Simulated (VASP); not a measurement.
# LaC2 (I4/mmm) in VASP: notebook

The runs below take LaC2 through relaxation of shape and atoms at fixed volume, with r2SCAN+rVV10.

Program: VASP 6.6.1. These are calculated values, not measurements. Logs are shortened: lines on timing, memory, paths and dates and some standing lists are left out, and cuts for length are marked.

## 1. The undisturbed crystal

The structure is tetragonal, space group I4/mmm (No. 139). The conventional cell has a = 3.934 Å, b = 3.934 Å, c = 6.572 Å, α = 90.00°, β = 90.00°, γ = 90.00°. Around La (site symmetry 4/mmm) lie 10 C at 2.65 to 2.85 Å. Around C (site symmetry 4mm) lie 1 C at 1.27 Å.

## 2. Relaxation of shape and atoms at fixed volume, r2SCAN+rVV10 (a relaxed cell with its volume scaled by 0.94)

The input, INCAR:

```
SYSTEM = LaC2
  ALGO = Normal
  BPARAM = 11.95
  CPARAM = 0.0093
  EDIFF = 1E-7
  EDIFFG = -0.002
  ENCUT = 520
  IBRION = 2
  ISIF = 4
  ISMEAR = 0
  IVDW_NL = 2
  LASPH = .True.
  LCHARG = .False.
  LMIXTAU = .True.
  LREAL = .False.
  LUSE_VDW = .True.
  LWAVE = .False.
  METAGGA = R2SCAN
  NELM = 80
  NSW = 80
  PREC = Accurate
  SIGMA = 0.1
```

The input, KPOINTS:

```
k-points
0
Gamma
  16 16 16
  0 0 0
```

The input, POSCAR:

```
LaC2                                    
1.0
   -1.9274520426      1.9274520426      3.2146414372
    1.9274520426     -1.9274520426      3.2146414372
    1.9274520426      1.9274520426     -3.2146414372
  La              C             
     1     2
Direct
     0.0000000000000000    0.0000000000000000    0.0000000000000000
     0.4016944281794181    0.4016944281794181    0.0000000000000000
     0.5983055718205819    0.5983055718205819    0.0000000000000000
```

Potentials or basis: VASP PAW PBE potentials, release 64 (La, C).

Launch:

```sh
cat potpaw_PBE.64/La/POTCAR potpaw_PBE.64/C/POTCAR > POTCAR
mpirun -np 1 vasp_std > vasp.out
```

OUTCAR:

```text
SYSTEM = LaC2
   BPARAM = 11.95
   EDIFF = 1E-7
   EDIFFG = -0.002
   ENCUT = 520
   IBRION = 2
   ISIF = 4
   ISMEAR = 0
   IVDW_NL = 2
   LASPH = .True.
   LREAL = .False.
   METAGGA = R2SCAN
   NELM = 80
   NSW = 80
   PREC = Accurate

 ion  position               nearest neighbor table
   1  0.000  0.000  0.000-   2 2.58   3 2.58   3 2.80   2 2.80   3 2.80   3 2.80   3 2.80   2 2.80
                             2 2.80   2 2.80
   2  0.402  0.402  0.000-   3 1.26   1 2.58   1 2.80   1 2.80   1 2.80   1 2.80
   3  0.598  0.598  0.000-   2 1.26   1 2.58   1 2.80   1 2.80   1 2.80   1 2.80

  LATTYP: Found a body centered tetragonal cell.
 ALAT       =     3.8549040852
 C/A-ratio  =     1.6678191551

  Lattice vectors:

 A1 = (  -1.9274520426,   1.9274520426,   3.2146414372)
 A2 = (   1.9274520426,  -1.9274520426,   3.2146414372)
 A3 = (   1.9274520426,   1.9274520426,  -3.2146414372)

Analysis of symmetry for initial positions (statically):
=====================================================================
 Subroutine PRICEL returns:
 Original cell was already a primitive cell.

 Routine SETGRP: Setting up the symmetry group for a
 body centered tetragonal supercell.

 Subroutine GETGRP returns: Found 16 space group operations
 (whereof 16 operations were pure point group operations)
 out of a pool of 16 trial point group operations.

The static configuration has the point symmetry D_4h.

Analysis of symmetry for dynamics (positions and initial velocities):
=====================================================================
 Subroutine PRICEL returns:
 Original cell was already a primitive cell.

 Routine SETGRP: Setting up the symmetry group for a
 body centered tetragonal supercell.

 Subroutine GETGRP returns: Found 16 space group operations
 (whereof 16 operations were pure point group operations)
 out of a pool of 16 trial point group operations.

The dynamic configuration has the point symmetry D_4h.

 Subroutine INISYM returns: Found 16 space group operations
 (whereof 16 operations are pure point group operations),
 and found     1 'primitive' translations

----------------------------------------------------------------------------------------

                                     Primitive cell

  volume of cell :      47.7705

  direct lattice vectors                    reciprocal lattice vectors
    -1.927452043  1.927452043  3.214641437     0.000000000  0.259409827  0.155538342
     1.927452043 -1.927452043  3.214641437     0.259409827  0.000000000  0.155538342
     1.927452043  1.927452043 -3.214641437     0.259409827  0.259409827  0.000000000

  length of vectors
     4.214743447  4.214743447  4.214743447     0.302465922  0.302465922  0.366860895

  position of ions in fractional coordinates (direct lattice)
     0.000000000  0.000000000  0.000000000
     0.401694428  0.401694428  0.000000000
     0.598305572  0.598305572  0.000000000

  ion indices of the primitive-cell ions
   primitive index   ion index
                 1           1
                 2           2
                 3           3

----------------------------------------------------------------------------------------

 KPOINTS: k-points

Automatic generation of k-mesh.
 Grid dimensions read from file:
 generate k-points for:   16   16   16

 Generating k-lattice:

  Cartesian coordinates                     Fractional coordinates (reciprocal lattice)
     0.000000000  0.016213114  0.009721146     0.062500000 -0.000000000  0.000000000
     0.016213114  0.000000000  0.009721146    -0.000000000  0.062500000  0.000000000
     0.016213114  0.016213114  0.000000000     0.000000000  0.000000000  0.062500000

  Length of vectors
     0.018904120  0.018904120  0.022928806

  Shift w.r.t. Gamma in fractional coordinates (k-lattice)
     0.000000000  0.000000000  0.000000000

 Subroutine IBZKPT returns following result:
 ===========================================

 Found    349 irreducible k-points:

 Following reciprocal coordinates:
            Coordinates               Weight
  0.000000  0.000000  0.000000      1.000000
  0.062500  0.000000  0.000000      8.000000
  0.125000  0.000000  0.000000      8.000000
  0.187500 -0.000000  0.000000      8.000000
  0.250000  0.000000  0.000000      8.000000
  0.312500  0.000000  0.000000      8.000000
[... 16 lines left out ...]
 -0.125000  0.062500  0.000000     16.000000
 -0.062500  0.062500  0.000000      4.000000
 [... further k-points ...]
   k-points           NKPTS =    349   k-points in BZ     NKDIM =    349   number of bands    NBANDS=     13
   number of dos      NEDOS =    301   number of ions     NIONS =      3
   total plane-waves  NPLWV =  32768
   dimension x,y,z NGX =    32 NGY =   32 NGZ =   32
   dimension x,y,z NGXF=    64 NGYF=   64 NGZF=   64
   ions per type =               1   2
   NGX,Y,Z   is equivalent  to a cutoff of  12.62, 12.62, 12.62 a.u.
   NGXF,Y,Z  is equivalent  to a cutoff of  25.24, 25.24, 25.24 a.u.
 SYSTEM =  LaC2
   PREC   = accura    normal or accurate (medium, high low for compatibility)
   ISTART =      0    job   : 0-new  1-cont  2-samecut
   ICHARG =      2    charge: 1-file 2-atom 10-const
   ISPIN  =      1    spin polarized calculation?
   LNONCOLLINEAR =      F non collinear calculations
   LSORBIT =      F    spin-orbit coupling
   LASPH  =      T    aspherical Exc in radial PAW
   ENCUT  =  520.0 eV  38.22 Ry    6.18 a.u.   7.84  7.84  7.84*2*pi/ulx,y,z
   NELM   =     80;   NELMIN=  2; NELMDL= -5     # of ELM steps
   EDIFF  = 0.1E-06   stopping-criterion for ELM
   LREAL  =      F    real-space projection
   EDIFFG = -.2E-02   stopping-criterion for IOM
   NSW    =     80    number of steps for IOM
   IBRION =      2    ionic relax: 0-MD 1-quasi-New 2-CG
   NFREE  =      1    steps in history (QN), initial steepest desc. (CG)
   ISIF   =      4    stress and relaxation
   ISYM   =      2    0-nonsym 1-usesym 2-fastsym
   POTIM  = 0.5000    time-step for ionic-motion
   TEBEG  =    0.0;   TEEND  =   0.0 temperature during run
   PSTRESS=    0.0 pullay stress
   NELECT =      19.0000    total number of electrons
   NUPDOWN=      -1.0000    fix difference up-down
   EMIN   =  10.00;   EMAX   =-10.00  energy-range for DOS
   EFERMI =   0.00;   METHOD = LEGACY
   ISMEAR =     0;   SIGMA  =   0.10  broadening in eV -4-tet -1-fermi 0-gaus
   EFERMI_NEDOS =   21; number of points for ismear=-14 and -15
   IALGO  =     38    algorithm
   IMIX   =      4    mixing-type and parameters
     AMIX     =   0.40;   BMIX     =  1.00
     AMIX_MAG =   1.60;   BMIX_MAG =  1.00
  volume/ion in A,a.u.               =      15.92       107.46
  Fermi-wavevector in a.u.,A,eV,Ry     =   1.203944  2.275123 19.721375  1.449480
  Thomas-Fermi vector in A             =   2.339683
   LORBIT       =      0    0 simple, 1 ext, 2 COOP (PROOUT), +10 PAW based schemes
   METAGGA = R2SCAN    functional components
   LHFCALC =     F    Hartree Fock is set to
   AEXX    =    0.0000 exact exchange contribution
   IVDW_NL    =     2    kernel type
   BPARAM     =11.9500
   IVDW    =     0    specifies the selected vdW correction
   LEPSILON=     F    determine dielectric tensor
   LRPA    =     F    only Hartree local field effects (RPA)
 conjugate gradient relaxation of ions
 non-spin polarized calculation
 Gauss-broadening in eV      SIGMA  =   0.10
  energy-cutoff  :      520.00
  volume of cell :       47.77
 maximum number of plane-waves:      1304
   NGX = 15   NGY = 15   NGZ = 15

--------------------------------------- Ionic step        1  -------------------------------------------

 number of electron      19.0000000 magnetization

 Free energy of the ion-electron system (eV)
  ---------------------------------------------------
  ext. energy  EPLUGINS =         0.00000000
  ---------------------------------------------------
  free energy    TOTEN  =       -50.21755193 eV

  energy without entropy =      -50.21341748  energy(sigma->0) =      -50.21548471

------------------------ aborting loop because EDIFF is reached ----------------------------------------

  FORCE on cell =-STRESS in cart. coord.  units (eV):
  Direction    XX          YY          ZZ          XY          YZ          ZX
  --------------------------------------------------------------------------------------
  -------------------------------------------------------------------------------------
  Total        1.7796096      1.7796096      4.5121905      0.0000000      0.0000000      0.0000000
  in kB       59.6864345     59.6864345    151.3346287      0.0000000      0.0000000      0.0000000
  external PRESSURE =      90.2358326 kB  Pullay stress =       0.0000000 kB
[... 281 lines left out ...]
  energy  without entropy=      -50.2337384250  energy(sigma->0) =      -50.23571866

--------------------------------------- Ionic step        9  -------------------------------------------

 number of electron      18.9999999 magnetization

 Free energy of the ion-electron system (eV)
  ---------------------------------------------------
  ext. energy  EPLUGINS =         0.00000000
  ---------------------------------------------------
  free energy    TOTEN  =       -50.23778516 eV

  energy without entropy =      -50.23382927  energy(sigma->0) =      -50.23580721

 E-fermi :   8.0076     XC(G=0): -11.1480

 val. band max:        8.0033308104   @ k =  -0.1250   0.1875   0.1250
 cond. band min:       8.0220396467   @ k =  -0.1250   0.3125   0.0625
 fundamental gap:      0.0187088363
 Fermi energy:         8.0075683933

 k-point     1 :       0.0000    0.0000    0.0000
  band No.  band energies     occupation
      1     -25.4569      2.00000
      2      -8.5371      2.00000
      3      -8.5371      2.00000
      4      -8.3880      2.00000
      5      -7.8997      2.00000
      6       2.4564      2.00000
      7       2.7327      2.00000
      8       4.5723      2.00000
      9       4.5723      2.00000
     10       7.8404      1.98193
     11       7.8404      1.98193
     12       8.6753      0.00000
     13      10.4653      0.00000
[... 353 lines left out ...]
 k-point    24 :      -0.0625    0.0625    0.0000
  band No.  band energies     occupation
      1     -25.4503      2.00000
      2      -8.8443      2.00000
      3      -8.5603      2.00000
      4      -8.3985      2.00000
      5      -7.5629      2.00000
      6       2.4187      2.00000
      7       2.7531      2.00000
      8       4.3105      2.00000
      9       4.5530      2.00000
     10       7.6843      2.00000
     11       8.0284      0.76839
     12       8.8472      0.00000
     13      10.5556      0.00000

 [... further k-points ...]

------------------------ aborting loop because EDIFF is reached ----------------------------------------

  FORCE on cell =-STRESS in cart. coord.  units (eV):
  Direction    XX          YY          ZZ          XY          YZ          ZX
  --------------------------------------------------------------------------------------
  -------------------------------------------------------------------------------------
  Total        2.0438890      2.0438890      2.0446763      0.0000000      0.0000000      0.0000000
  in kB       68.5501148     68.5501148     68.5765219      0.0000000      0.0000000      0.0000000
  external PRESSURE =      68.5589172 kB  Pullay stress =       0.0000000 kB
[... 18 lines left out ...]
  FREE ENERGIE OF THE ION-ELECTRON SYSTEM (eV)
  ---------------------------------------------------
  free  energy   TOTEN  =       -50.2377851557 eV

  energy  without entropy=      -50.2338292726  energy(sigma->0) =      -50.23580721

 reached required accuracy - stopping structural energy minimisation
```

It took 80 min on 1 thread of Intel Xeon Platinum 8375C at 2.90GHz (Ice Lake), shared host; peak memory 0.58 GiB.

What came out:

```yaml
Free_energy: -50.2378 eV
Energy_gained_by_relaxing: 6.7 meV/atom
Ionic_steps: 9
Pressure_after_relaxing: 6.9 GPa
Band_gap_on_the_k_mesh: none (metal or under the smearing width)
```

Step by step:
```
step  energy change (eV)  largest force (eV/Å)  pressure (GPa)  volume (Å³)
   1              0.0000                1.5075            9.02        47.77
   2              0.5856                6.1077           -1.77        47.77
   3             -0.0184                0.3461            6.64        47.77
   4             -0.0189                0.1496            6.80        47.77
   5             -0.0190                0.1045            6.97        47.77
   6             -0.0202                0.0019            6.78        47.77
   7             -0.0202                0.0222            6.83        47.77
   8             -0.0201                0.1036            6.99        47.77
   9             -0.0202                0.0002            6.86        47.77
```

Final structure:
```
CELL_PARAMETERS angstrom
-1.92061 1.92061 3.23760
1.92061 -1.92061 3.23760
1.92061 1.92061 -3.23760
ATOMIC_POSITIONS crystal
La 0.00000 0.00000 0.00000
C 0.40058 0.40058 0.00000
C 0.59942 0.59942 0.00000
```

Caveat: the PAW data sets were made with another functional, which shifts forces and pressure a little; pairwise dispersion overbinds metals, which lowers pressure and volume.

## 3. Relaxation of shape and atoms at fixed volume, r2SCAN+rVV10 (a relaxed cell with its volume scaled by 1.06)

INCAR is that of step 2.

KPOINTS is that of step 2.

The input, POSCAR:

```
LaC2                                    
1.0
   -2.0062093569      2.0062093569      3.3459943947
    2.0062093569     -2.0062093569      3.3459943947
    2.0062093569      2.0062093569     -3.3459943947
  La              C             
     1     2
Direct
     0.0000000000000000    0.0000000000000000    0.0000000000000000
     0.4016944281794181    0.4016944281794181    0.0000000000000000
     0.5983055718205819    0.5983055718205819    0.0000000000000000
```

Potentials or basis: VASP PAW PBE potentials, release 64 (La, C).

Launch:

```sh
cat potpaw_PBE.64/La/POTCAR potpaw_PBE.64/C/POTCAR > POTCAR
mpirun -np 1 vasp_std > vasp.out
```

Run time: 3 h. Hardware: 1 thread of Intel Xeon Platinum 8375C at 2.90GHz (Ice Lake), shared host; peak memory 0.68 GiB.

Results (log left out):

| Quantity | Value |
| --- | --- |
| Free energy | -50.2523 eV |
| Energy gained by relaxing | 5.9 meV/atom |
| Ionic steps | 10 |
| Pressure after relaxing | -4.9 GPa |
| Band gap on the k mesh | none (metal or under the smearing width) |

The path:
```csv
step,energy change (eV),largest force (eV/Å),pressure (GPa),volume (Å³)
1,0.0000,1.2526,-6.74,53.87
2,0.6327,11.5764,8.10,53.87
3,-0.0169,0.0124,-5.06,53.87
4,-0.0169,0.0484,-5.01,53.87
5,-0.0169,0.0799,-4.98,53.87
6,-0.0176,0.0108,-4.92,53.87
7,-0.0176,0.0030,-4.90,53.87
8,-0.0176,0.0046,-4.91,53.87
9,-0.0176,0.0157,-4.94,53.87
10,-0.0176,0.0011,-4.91,53.87
```

Final structure:
```
La C
1.0
    -2.01385    2.01385    3.32066
     2.01385   -2.01385    3.32066
     2.01385    2.01385   -3.32066
La C
1 2
Direct
  0.00000 0.00000 0.00000
  0.40269 0.40269 0.00000
  0.59731 0.59731 0.00000
```

Levels at points of the mesh, in eV from the Fermi level:
```csv
k point,band 7,band 8,band 9,band 10,band 11,band 12,band 13
"(0.00, 0.00, 0.00)",-5.13,-3.58,-3.58,-0.14,-0.14,0.60,1.94
"(0.50, 0.00, 0.00)",-5.22,-4.83,-2.77,1.07,1.55,2.06,2.44
"(0.50, 0.50, 0.00)",-4.09,-3.90,-3.56,-2.19,2.20,2.23,2.27
"(0.50, 0.50, 0.50)",-3.81,-3.81,-3.17,-0.64,2.31,2.33,2.37
```

Caveat: the PAW data sets were made with another functional, which shifts forces and pressure a little; pairwise dispersion overbinds metals, which lowers pressure and volume. The run has no spin-orbit coupling, so splittings on La are missing.

[end of part 1 of 2]
